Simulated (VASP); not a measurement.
# CaPd (Pm-3m) in VASP: further runs

The runs below take CaPd through single point, with PBE.

Program: VASP 6.6.1. These are calculated values, not measurements. Logs are shortened: lines on timing, memory, paths and dates and some standing lists are left out, and cuts for length are marked.

### 1 The structure

Symmetry: Pm-3m, No. 221, cubic system. Conventional cell: a = 3.506 Å, b = 3.506 Å, c = 3.506 Å, α = 90.00°, β = 90.00°, γ = 90.00°. Around Ca (site symmetry m-3m) lie 8 Pd at 3.04 Å. Pd (site symmetry m-3m) has 8 Ca at 3.04 Å as nearest neighbours.

The cell comes from a database or a generator and needn't be the stable form of this composition.

### 2 Single point, PBE

INCAR

```
SYSTEM = CaPd
PREC = Accurate
ENCUT = 520
EDIFF = 1E-6
ISMEAR = 0
SIGMA = 0.1
LREAL = .False.
LASPH = .True.
NELM = 100
ALGO = Normal
ISIF = 2
LWAVE = .False.
LCHARG = .False.
GGA = PE
NBANDS = 17
```

KPOINTS

```
Automatic mesh
0
Gamma
  6 6 6
  0 0 0
```

POSCAR

```
CaPd
1.0
    3.5056854800      0.0000000000      0.0000000000
    0.0000000000      3.5056854800      0.0000000000
    0.0000000000      0.0000000000      3.5056854800
Ca Pd
1 1
Direct
    0.0000000000      0.0000000000      0.0000000000
    0.5000000000      0.5000000000      0.5000000000
```

Potentials or basis: VASP PAW PBE potentials, release 64 (Ca_sv, Pd).

Command:

```sh
cat potpaw_PBE.64/Ca_sv/POTCAR potpaw_PBE.64/Pd/POTCAR > POTCAR
mpirun -np 1 vasp_std > vasp.out
```

OUTCAR:

```text
SYSTEM = CaPd
   PREC = Accurate
   ENCUT = 520
   EDIFF = 1E-6
   ISMEAR = 0
   LREAL = .False.
   LASPH = .True.
   NELM = 100
   ISIF = 2
   GGA = PE

 ion  position               nearest neighbor table
   1  0.000  0.000  0.000-   2 3.04   2 3.04   2 3.04   2 3.04   2 3.04   2 3.04   2 3.04   2 3.04

   2  0.500  0.500  0.500-   1 3.04   1 3.04   1 3.04   1 3.04   1 3.04   1 3.04   1 3.04   1 3.04

  LATTYP: Found a simple cubic cell.
 ALAT       =     3.5056854800

  Lattice vectors:

 A1 = (   3.5056854800,   0.0000000000,   0.0000000000)
 A2 = (   0.0000000000,   3.5056854800,   0.0000000000)
 A3 = (   0.0000000000,   0.0000000000,   3.5056854800)

Analysis of symmetry for initial positions (statically):
=====================================================================
 Subroutine PRICEL returns:
 Original cell was already a primitive cell.

 Routine SETGRP: Setting up the symmetry group for a
 simple cubic supercell.

 Subroutine GETGRP returns: Found 48 space group operations
 (whereof 48 operations were pure point group operations)
 out of a pool of 48 trial point group operations.

The static configuration has the point symmetry O_h .

Analysis of symmetry for dynamics (positions and initial velocities):
=====================================================================
 Subroutine PRICEL returns:
 Original cell was already a primitive cell.

 Routine SETGRP: Setting up the symmetry group for a
 simple cubic supercell.

 Subroutine GETGRP returns: Found 48 space group operations
 (whereof 48 operations were pure point group operations)
 out of a pool of 48 trial point group operations.

The dynamic configuration has the point symmetry O_h .

 Subroutine INISYM returns: Found 48 space group operations
 (whereof 48 operations are pure point group operations),
 and found     1 'primitive' translations

----------------------------------------------------------------------------------------

                                     Primitive cell

  volume of cell :      43.0843

  direct lattice vectors                    reciprocal lattice vectors
     3.505685480  0.000000000  0.000000000     0.285250918  0.000000000  0.000000000
     0.000000000  3.505685480  0.000000000     0.000000000  0.285250918  0.000000000
     0.000000000  0.000000000  3.505685480     0.000000000  0.000000000  0.285250918

  length of vectors
     3.505685480  3.505685480  3.505685480     0.285250918  0.285250918  0.285250918

  position of ions in fractional coordinates (direct lattice)
     0.000000000  0.000000000  0.000000000
     0.500000000  0.500000000  0.500000000

  ion indices of the primitive-cell ions
   primitive index   ion index
                 1           1
                 2           2

----------------------------------------------------------------------------------------

 KPOINTS: Automatic mesh

Automatic generation of k-mesh.
 Grid dimensions read from file:
 generate k-points for:    6    6    6

 Generating k-lattice:

  Cartesian coordinates                     Fractional coordinates (reciprocal lattice)
     0.047541820  0.000000000  0.000000000     0.166666667  0.000000000  0.000000000
     0.000000000  0.047541820  0.000000000     0.000000000  0.166666667  0.000000000
     0.000000000  0.000000000  0.047541820     0.000000000  0.000000000  0.166666667

  Length of vectors
     0.047541820  0.047541820  0.047541820

  Shift w.r.t. Gamma in fractional coordinates (k-lattice)
     0.000000000  0.000000000  0.000000000

 Subroutine IBZKPT returns following result:
 ===========================================

 Found     20 irreducible k-points:

 Following reciprocal coordinates:
            Coordinates               Weight
  0.000000  0.000000  0.000000      1.000000
  0.166667  0.000000  0.000000      6.000000
  0.333333  0.000000  0.000000      6.000000
  0.500000  0.000000  0.000000      3.000000
  0.166667  0.166667  0.000000     12.000000
  0.333333  0.166667  0.000000     24.000000
[... 12 lines left out ...]
  0.500000  0.500000  0.333333      6.000000
  0.500000  0.500000  0.500000      1.000000
   k-points           NKPTS =     20   k-points in BZ     NKDIM =     20   number of bands    NBANDS=     17
   number of dos      NEDOS =    301   number of ions     NIONS =      2
   total plane-waves  NPLWV =  21952
   dimension x,y,z NGX =    28 NGY =   28 NGZ =   28
   dimension x,y,z NGXF=    56 NGYF=   56 NGZF=   56
   ions per type =               1   1
   NGX,Y,Z   is equivalent  to a cutoff of  13.28, 13.28, 13.28 a.u.
   NGXF,Y,Z  is equivalent  to a cutoff of  26.56, 26.56, 26.56 a.u.
 SYSTEM =  CaPd
   PREC   = accura    normal or accurate (medium, high low for compatibility)
   ISTART =      0    job   : 0-new  1-cont  2-samecut
   ICHARG =      2    charge: 1-file 2-atom 10-const
   ISPIN  =      1    spin polarized calculation?
   LNONCOLLINEAR =      F non collinear calculations
   LSORBIT =      F    spin-orbit coupling
   LASPH  =      T    aspherical Exc in radial PAW
   ENCUT  =  520.0 eV  38.22 Ry    6.18 a.u.   6.52  6.52  6.52*2*pi/ulx,y,z
   NELM   =    100;   NELMIN=  2; NELMDL= -5     # of ELM steps
   EDIFF  = 0.1E-05   stopping-criterion for ELM
   LREAL  =      F    real-space projection
   EDIFFG = 0.1E-04   stopping-criterion for IOM
   NSW    =      0    number of steps for IOM
   IBRION =     -1    ionic relax: 0-MD 1-quasi-New 2-CG
   NFREE  =      0    steps in history (QN), initial steepest desc. (CG)
   ISIF   =      2    stress and relaxation
   ISYM   =      2    0-nonsym 1-usesym 2-fastsym
   POTIM  = 0.5000    time-step for ionic-motion
   TEBEG  =    0.0;   TEEND  =   0.0 temperature during run
   PSTRESS=    0.0 pullay stress
   NELECT =      20.0000    total number of electrons
   NUPDOWN=      -1.0000    fix difference up-down
   EMIN   =  10.00;   EMAX   =-10.00  energy-range for DOS
   EFERMI =   0.00;   METHOD = LEGACY
   ISMEAR =     0;   SIGMA  =   0.10  broadening in eV -4-tet -1-fermi 0-gaus
   EFERMI_NEDOS =   21; number of points for ismear=-14 and -15
   IALGO  =     38    algorithm
   IMIX   =      4    mixing-type and parameters
     AMIX     =   0.40;   BMIX     =  1.00
     AMIX_MAG =   1.60;   BMIX_MAG =  1.00
  volume/ion in A,a.u.               =      21.54       145.37
  Fermi-wavevector in a.u.,A,eV,Ry     =   1.267589  2.395396 21.861603  1.606782
  Thomas-Fermi vector in A             =   2.400729
   LORBIT       =      0    0 simple, 1 ext, 2 COOP (PROOUT), +10 PAW based schemes
   GGA     = PE    functional components
   LHFCALC =     F    Hartree Fock is set to
   AEXX    =    0.0000 exact exchange contribution
   IVDW    =     0    specifies the selected vdW correction
   LEPSILON=     F    determine dielectric tensor
   LRPA    =     F    only Hartree local field effects (RPA)
 non-spin polarized calculation
 Gauss-broadening in eV      SIGMA  =   0.10
  energy-cutoff  :      520.00
  volume of cell :       43.08
 maximum number of plane-waves:      1189
 NGX is ok and might be reduce to    28
   NGX = 13   NGY = 13   NGZ = 13

 number of electron      19.9999995 magnetization

 Free energy of the ion-electron system (eV)
  ---------------------------------------------------
  ext. energy  EPLUGINS =         0.00000000
  ---------------------------------------------------
  free energy    TOTEN  =        -8.42979421 eV

  energy without entropy =       -8.42067764  energy(sigma->0) =       -8.42523593

 E-fermi :   5.2314     XC(G=0): -10.4950

 val. band max:        5.2217369865   @ k =   0.5000   0.3333   0.3333
 cond. band min:       5.6523433132   @ k =   0.5000   0.5000   0.0000
 fundamental gap:      0.4306063266
 Fermi energy:         5.2314066634

 k-point     1 :       0.0000    0.0000    0.0000
  band No.  band energies     occupation
      1     -35.1047      2.00000
      2     -16.0418      2.00000
      3     -16.0418      2.00000
      4     -16.0418      2.00000
      5       0.2233      2.00000
      6       2.1123      2.00000
[... 9 lines left out ...]
     16      12.9163      0.00000
     17      12.9163      0.00000

 k-point     2 :       0.1667    0.0000    0.0000
  band No.  band energies     occupation
      1     -35.0993      2.00000
      2     -16.1071      2.00000
      3     -16.0375      2.00000
      4     -16.0375      2.00000
      5       0.6409      2.00000
      6       2.2119      2.00000
[... 9 lines left out ...]
     16      11.8708      0.00000
     17      14.3117      0.00000

 k-point     3 :       0.3333    0.0000    0.0000
  band No.  band energies     occupation
      1     -35.0886      2.00000
      2     -16.2352      2.00000
      3     -16.0291      2.00000
      4     -16.0291      2.00000
      5       1.6694      2.00000
      6       2.4292      2.00000
[... 9 lines left out ...]
     16      11.5331      0.00000
     17      16.6569      0.00000

 k-point     4 :       0.5000    0.0000    0.0000
  band No.  band energies     occupation
      1     -35.0832      2.00000
      2     -16.2978      2.00000
      3     -16.0248      2.00000
      4     -16.0248      2.00000
      5       2.2303      2.00000
      6       2.5491      2.00000
[... 9 lines left out ...]
     16      11.9117      0.00000
     17      18.1599      0.00000
[... 263 lines left out ...]
      1     -35.0543      2.00000
      2     -16.2428      2.00000
      3     -16.1798      2.00000
      4     -16.1790      2.00000
      5       2.5115      2.00000
      6       2.7422      2.00000
[... 9 lines left out ...]
     16      12.3116      0.00000
     17      12.4429      0.00000

 k-point    19 :       0.5000    0.5000    0.3333
  band No.  band energies     occupation
      1     -35.0493      2.00000
      2     -16.2360      2.00000
      3     -16.2360      2.00000
      4     -16.1738      2.00000
      5       2.5171      2.00000
      6       2.7220      2.00000
[... 9 lines left out ...]
     16      12.3955      0.00000
     17      12.3955      0.00000

 k-point    20 :       0.5000    0.5000    0.5000
  band No.  band energies     occupation
      1     -35.0444      2.00000
      2     -16.2307      2.00000
      3     -16.2307      2.00000
      4     -16.2307      2.00000
      5       2.6567      2.00000
      6       2.6567      2.00000
[... 9 lines left out ...]
     16      13.2960      0.00000
     17      13.2960      0.00000

------------------------ aborting loop because EDIFF is reached ----------------------------------------

  FORCE on cell =-STRESS in cart. coord.  units (eV):
  Direction    XX          YY          ZZ          XY          YZ          ZX
  --------------------------------------------------------------------------------------
  -------------------------------------------------------------------------------------
  Total        0.5843655      0.5843655      0.5843655     -0.0000000      0.0000000      0.0000000
  in kB       21.7308283     21.7308283     21.7308283     -0.0000000      0.0000000      0.0000000
  external PRESSURE =      21.7308283 kB  Pullay stress =       0.0000000 kB

 VOLUME and BASIS-vectors are now :
 -----------------------------------------------------------------------------
  energy-cutoff  :      520.00
  volume of cell :       43.08
      direct lattice vectors                 reciprocal lattice vectors
     3.505685480  0.000000000  0.000000000     0.285250918  0.000000000  0.000000000
     0.000000000  3.505685480  0.000000000     0.000000000  0.285250918  0.000000000
     0.000000000  0.000000000  3.505685480     0.000000000  0.000000000  0.285250918

 POSITION                                       TOTAL-FORCE (eV/Angst)
 -----------------------------------------------------------------------------------
      0.00000      0.00000      0.00000         0.000000      0.000000      0.000000
      1.75284      1.75284      1.75284         0.000000      0.000000      0.000000
 -----------------------------------------------------------------------------------
    total drift:                                0.000000      0.000000      0.000000

  FREE ENERGIE OF THE ION-ELECTRON SYSTEM (eV)
  ---------------------------------------------------
  free  energy   TOTEN  =        -8.4297942111 eV

  energy  without entropy=       -8.4206776409  energy(sigma->0) =       -8.42523593
```

Wall time 6.5 s (1 thread of Intel Xeon 6975P-C (Granite Rapids), shared host); peak memory 0.16 GiB.

Results:

| Property | Result |
| --- | --- |
| Free energy | -8.4298 eV |
| Pressure | 2.2 GPa |
| Band gap on the k mesh | none (metal or under the smearing width) |

### 3 Single point, PBE

INCAR

```
  PREC = Accurate
  ENCUT = 520
  EDIFF = 1E-6
  ISMEAR = 0
  SIGMA = 0.1
  LREAL = False
  LASPH = True
  NELM = 60
  ALGO = Normal
  ISIF = 2
  LWAVE = False
  LCHARG = False
  GGA = PE
  NBANDS = 17
```

KPOINTS

```
regular mesh
0
Gamma
  6 6 6
```

POSCAR is that of step 2.

Potentials or basis: VASP PAW PBE potentials, release 64 (Ca_sv, Pd).

Command:

```sh
cat potpaw_PBE.64/Ca_sv/POTCAR potpaw_PBE.64/Pd/POTCAR > POTCAR
mpirun -np 1 vasp_std > vasp.out
```

It took 6.9 s on 1 thread of Intel Xeon 6975P-C (Granite Rapids), shared host; peak memory 0.16 GiB.

Results (log left out):

| Quantity | Value |
| --- | --- |
| Free energy | -8.4298 eV |
| Pressure | 2.2 GPa |
| Band gap on the k mesh | none (metal or under the smearing width) |

Levels at points of the mesh, in eV from the Fermi level:
```tsv
k point	band 8	band 9	band 10	band 11	band 12	band 13
(0.00, 0.00, 0.00)	-1.77	-1.77	-1.77	3.19	3.19	5.94
(0.50, 0.00, 0.00)	-2.02	-1.63	-1.41	-0.13	2.45	3.69
(0.50, 0.50, 0.00)	-2.30	-1.20	0.42	1.66	1.66	3.56
(0.50, 0.50, 0.50)	-1.17	-1.17	0.66	0.66	0.66	4.85
```

### 4 Single point, PBE, non-collinear spin, zero start, spin-orbit coupling

INCAR

```
ALGO = Normal
EDIFF = 1E-6
ENCUT = 520
GGA = PE
GGA_COMPAT = F
ISIF = 2
ISMEAR = 0
LASPH = T
LCHARG = F
LMAXMIX = 4
LNONCOLLINEAR = T
LORBIT = 11
LORBMOM = T
LREAL = F
LSORBIT = T
LWAVE = F
MAGMOM = 0 0 0 0 0 0
NBANDS = 32
NELM = 150
PREC = Accurate
SIGMA = 0.1
```

KPOINTS

```
k-points
0
Gamma
  6 6 6
```

POSCAR is that of step 3.

Command:

```sh
cat potpaw_PBE.64/Ca_sv/POTCAR potpaw_PBE.64/Pd/POTCAR > POTCAR
mpirun -np 1 vasp_ncl > vasp.out
```

Wall time 34 s (1 thread of Intel Xeon 6975P-C (Granite Rapids), shared host); peak memory 0.25 GiB.

It converged, with:

```yaml
Free_energy: -8.4609 eV
Pressure: 2.2 GPa
Net_moment: 0.00 μB per cell
Valence_electrons_inside_the_program's_atomic_spheres: Ca 8.18; Pd 9.38
```

Moments on the atoms (μB; x, y, z):
```
Ca  0.00 0.00 0.00
Pd  0.00 0.00 0.00
```
